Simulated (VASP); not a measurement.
Write the native input for VASP 6.6.1 that does the following.

- Task: single point
- Functional: PBE
- Potentials or basis: VASP PAW PBE potentials, release 64 (Si)
- Cutoff: 520 eV
- k mesh: 10 × 10 × 10
- Occupations: gaussian, width 0.05 eV
- Spin: no spin polarisation
- Dipole correction: no
- Further INCAR settings: ALGO = Normal; EDIFF = 1e-07; NBANDS = 11

The structure of Si lies in POSCAR:

```
Si
1.0
    0.0000000000      2.7348811905      2.7348811905
    2.7348811905      0.0000000000      2.7348811905
    2.7348811905      2.7348811905      0.0000000000
Si
2
Direct
    0.5000000000      0.5000000000      0.5000000000
    0.7500000000      0.7500000000      0.7500000000
```

The input as run:

INCAR

```
SYSTEM = Si
PREC = Accurate
ENCUT = 520
EDIFF = 1E-7
ISMEAR = 0
SIGMA = 0.05
LREAL = .FALSE.
LASPH = .TRUE.
NELM = 60
ALGO = Normal
ISIF = 2
LWAVE = .FALSE.
LCHARG = .TRUE.
GGA = PE
LELF = .TRUE.
LVHAR = .TRUE.
NBANDS = 11
```

KPOINTS

```
Automatic mesh
0
G
  10 10 10
  0 0 0
```

Potentials or basis: VASP PAW PBE potentials, release 64 (Si).

Run with:

```bash
$ cat potpaw_PBE.64/Si/POTCAR > POTCAR
$ mpirun -np 1 vasp_std > vasp.out
```

Results of the run:

```yaml
Pressure: -0.1 GPa
Band_gap_on_the_k_mesh: 0.62 eV, indirect (least direct gap 2.56 eV)
```

Run time: 27 s on 1 thread of Intel(R) Xeon(R) Platinum 8259CL CPU @ 2.50GHz (Skylake/Cascade Lake) (shared host), peak memory 0.16 GiB.
